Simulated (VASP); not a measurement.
# LaAl2Ag3 (P6/mmm) in VASP: further runs, part 2 of 2

VASP 6.6.1. Earlier steps stand in the parts before.

### 5 Single point, r2SCAN

This run uses another cell than the first one, of 19.87 Å³/atom.

The input, POSCAR:

```
LaAl2Ag3
1.0
    5.7411193912     -0.0000000029      0.0000000000
   -2.8705596931      4.9719552404      0.0000000000
    0.0000000000      0.0000000000      4.1763126200
La Al Ag
1 2 3
Direct
    0.0000000000      0.0000000000      0.0000000000
    0.3333333333      0.6666666667      0.0000000000
    0.6666666667      0.3333333333      0.0000000000
    0.5000000000      0.0000000000      0.5000000000
    0.5000000000      0.5000000000      0.5000000000
    0.0000000000      0.5000000000      0.5000000000
```

The input, INCAR.step1:

```
SYSTEM = LaAl2Ag3
PREC     = Accurate       ! precision mode
ENCUT    = 520            ! plane-wave cutoff, eV
ISMEAR   = -1             ! smearing method
SIGMA    = 0.1            ! smearing width, eV
LREAL    = .FALSE.        ! projectors in reciprocal space
LASPH    = .TRUE.         ! aspherical terms in the spheres
NELM     = 100            ! most SCF steps
NBANDS   = 34             ! bands
GGA      = PE             ! functional
ALGO     = Normal         ! electronic algorithm
EDIFF    = 1E-4           ! SCF threshold, eV
LWAVE    = .TRUE.         ! write WAVECAR
LCHARG   = .FALSE.        ! write CHGCAR
```

The input, INCAR.step2:

```
SYSTEM = LaAl2Ag3
PREC     = Accurate       ! precision mode
ENCUT    = 520            ! plane-wave cutoff, eV
EDIFF    = 1E-6           ! SCF threshold, eV
ISMEAR   = -1             ! smearing method
SIGMA    = 0.1            ! smearing width, eV
LREAL    = .FALSE.        ! projectors in reciprocal space
LASPH    = .TRUE.         ! aspherical terms in the spheres
NELM     = 100            ! most SCF steps
ALGO     = Normal         ! electronic algorithm
ISIF     = 2              ! what is computed and relaxed
LWAVE    = .FALSE.        ! write WAVECAR
LCHARG   = .TRUE.         ! write CHGCAR
METAGGA  = R2SCAN         ! meta-GGA
LMIXTAU  = .TRUE.       
LELF     = .TRUE.         ! ELF
LVHAR    = .TRUE.       
NBANDS   = 34             ! bands
ISTART   = 1
```

The input, KPOINTS:

```
regular mesh
0
G
  7 7 8
  0 0 0
```

Potentials or basis: VASP PAW PBE potentials, release 64 (La, Al, Ag).

The run is started by

```console
> cat potpaw_PBE.64/La/POTCAR potpaw_PBE.64/Al/POTCAR potpaw_PBE.64/Ag/POTCAR > POTCAR
> cp INCAR.step1 INCAR
> mpirun -np 1 vasp_std > vasp.out
> cp INCAR.step2 INCAR
> mpirun -np 1 vasp_std > vasp.out
```

OUTCAR:

```text
SYSTEM = LaAl2Ag3
   PREC = Accurate
   ENCUT = 520
   EDIFF = 1E-6
   ISMEAR = -1
   LREAL = .FALSE.
   LASPH = .TRUE.
   NELM = 100
   ISIF = 2
   METAGGA = R2SCAN
   ISTART = 1

 ion  position               nearest neighbor table
   1  0.000  0.000  0.000-   2 3.31   3 3.31   3 3.31   2 3.31   3 3.31   2 3.31   4 3.55   4 3.55
                             4 3.55   4 3.55   5 3.55   5 3.55   5 3.55   5 3.55   6 3.55   6 3.55
   2  0.333  0.667  0.000-   6 2.67   6 2.67   4 2.67   4 2.67   5 2.67   5 2.67   3 3.31   1 3.31
                             3 3.31   1 3.31   1 3.31   3 3.31
   3  0.667  0.333  0.000-   6 2.67   6 2.67   4 2.67   4 2.67   5 2.67   5 2.67   2 3.31   1 3.31
                             2 3.31   1 3.31   1 3.31   2 3.31
   4  0.500  0.000  0.500-   2 2.67   3 2.67   2 2.67   3 2.67   6 2.87   6 2.87   5 2.87   5 2.87
                             1 3.55   1 3.55   1 3.55   1 3.55
[... 1101 lines left out ...]
  in kB       15.1672438     15.1672438     21.4648324     -0.0000000      0.0000000     -0.0000000
  external PRESSURE =      17.2664400 kB  Pullay stress =       0.0000000 kB

 VOLUME and BASIS-vectors are now :
 -----------------------------------------------------------------------------
  energy-cutoff  :      520.00
  volume of cell :      119.21
      direct lattice vectors                 reciprocal lattice vectors
     5.741119391 -0.000000003  0.000000000     0.174182060  0.100564059  0.000000000
    -2.870559693  4.971955240  0.000000000     0.000000000  0.201128118  0.000000000
     0.000000000  0.000000000  4.176312620     0.000000000  0.000000000  0.239445676

 POSITION                                       TOTAL-FORCE (eV/Angst)
 -----------------------------------------------------------------------------------
      0.00000      0.00000      0.00000        -0.000000     -0.000000      0.000000
      0.00000      3.31464      0.00000        -0.000000     -0.000000      0.000000
      2.87056      1.65732      0.00000         0.000000      0.000000      0.000000
      2.87056     -0.00000      2.08816        -0.000000     -0.000000      0.000000
      1.43528      2.48598      2.08816        -0.000000     -0.000000      0.000000
     -1.43528      2.48598      2.08816        -0.000000     -0.000000      0.000000
 -----------------------------------------------------------------------------------
    total drift:                                0.000000      0.000000     -0.000000

  FREE ENERGIE OF THE ION-ELECTRON SYSTEM (eV)
  ---------------------------------------------------
  free  energy   TOTEN  =      -109.0363364481 eV

  energy  without entropy=     -108.9422858288  energy(sigma->0) =     -108.98931114
```

OUTCAR.step1:

```text
SYSTEM = LaAl2Ag3
   PREC = Accurate
   ENCUT = 520
   ISMEAR = -1
   LREAL = .FALSE.
   LASPH = .TRUE.
[... 1131 lines left out ...]
      2.87056     -0.00000      2.08816         0.000000      0.000000      0.000000
      1.43528      2.48598      2.08816         0.000000      0.000000      0.000000
     -1.43528      2.48598      2.08816         0.000000      0.000000      0.000000
 -----------------------------------------------------------------------------------
    total drift:                                0.000000     -0.000000     -0.000000

  FREE ENERGIE OF THE ION-ELECTRON SYSTEM (eV)
  ---------------------------------------------------
  free  energy   TOTEN  =       -22.2326007228 eV

  energy  without entropy=      -22.1248068729  energy(sigma->0) =      -22.17870380
```

OSZICAR.step1:

```text
N       E                     dE             d eps       ncg     rms          rms(c)
DAV:   1     0.398798146190E+03    0.39880E+03   -0.20553E+04  2776   0.189E+03
DAV:   2     0.370268708047E+02   -0.36177E+03   -0.32496E+03  3080   0.344E+02
DAV:   3    -0.205686849690E+02   -0.57596E+02   -0.51679E+02  3532   0.125E+02
DAV:   4    -0.250070009417E+02   -0.44383E+01   -0.42549E+01  4696   0.362E+01
DAV:   5    -0.251389811496E+02   -0.13198E+00   -0.13095E+00  3980   0.489E+00    0.127E+01
DAV:   6    -0.225217471968E+02    0.26172E+01   -0.27606E+01  3994   0.354E+01    0.963E+00
DAV:   7    -0.222809223878E+02    0.24082E+00   -0.27652E+00  4136   0.121E+01    0.402E+00
DAV:   8    -0.222483784410E+02    0.32544E-01   -0.54290E-01  4316   0.375E+00    0.106E+00
DAV:   9    -0.222343501152E+02    0.14028E-01   -0.53925E-02  4532   0.173E+00    0.458E-01
DAV:  10    -0.222325248860E+02    0.18252E-02   -0.12301E-02  4532   0.624E-01    0.143E-01
DAV:  11    -0.222326007228E+02   -0.75837E-04   -0.76886E-04  3596   0.154E-01
   1 F= -.22232601E+02 E0= -.22178704E+02  d E =-.107794E+00
```

Wall time 5.7 min (1 thread of Intel Xeon 6975P-C (Granite Rapids), shared host); peak memory 0.4 GiB.

What came out:

```
Free energy            : -109.0363 eV
Pressure               : 1.7 GPa
Band gap on the k mesh : zero (bands 25 and 26 overlap by 1.09 eV)
```

Stress tensor (GPa, compression positive):
```
1.52 0.00 0.00
0.00 1.52 0.00
0.00 0.00 2.15
```

Caveat: the PAW data sets were made with another functional, which shifts forces and pressure a little; spin-orbit coupling is left out, which moves the levels of the heavy elements.

### 6 Summary

```csv
cell,k mesh,gap on the mesh (eV),pressure (GPa)
"a = 5.780, b = 5.780, c = 4.205 Å, angles 90.0, 90.0, 120.0°, 6 atoms",7 × 7 × 7,none,-0.1
"a = 5.662, b = 5.662, c = 4.119 Å, angles 90.0, 90.0, 120.0°, 6 atoms",7 × 7 × 8,none,6.2
"a = 5.702, b = 5.702, c = 4.148 Å, angles 90.0, 90.0, 120.0°, 6 atoms",7 × 7 × 8,none,3.8
"a = 5.741, b = 5.741, c = 4.176 Å, angles 90.0, 90.0, 120.0°, 6 atoms",7 × 7 × 8,none,1.7
```

Alike in all rows: task single point; level r2SCAN; potentials or basis VASP PAW PBE potentials, release 64 (La, Al, Ag); no spin polarisation; cutoff (eV) 520; smearing fermi-dirac 0.1 eV.

Caveats: the PAW data sets were made with another functional, which shifts forces and pressure a little; spin-orbit coupling is left out, which moves the levels of the heavy elements; the cell stands under pressure (at least some runs).

Total energies depend on the potentials used, so only differences within one code and one set of settings carry meaning.
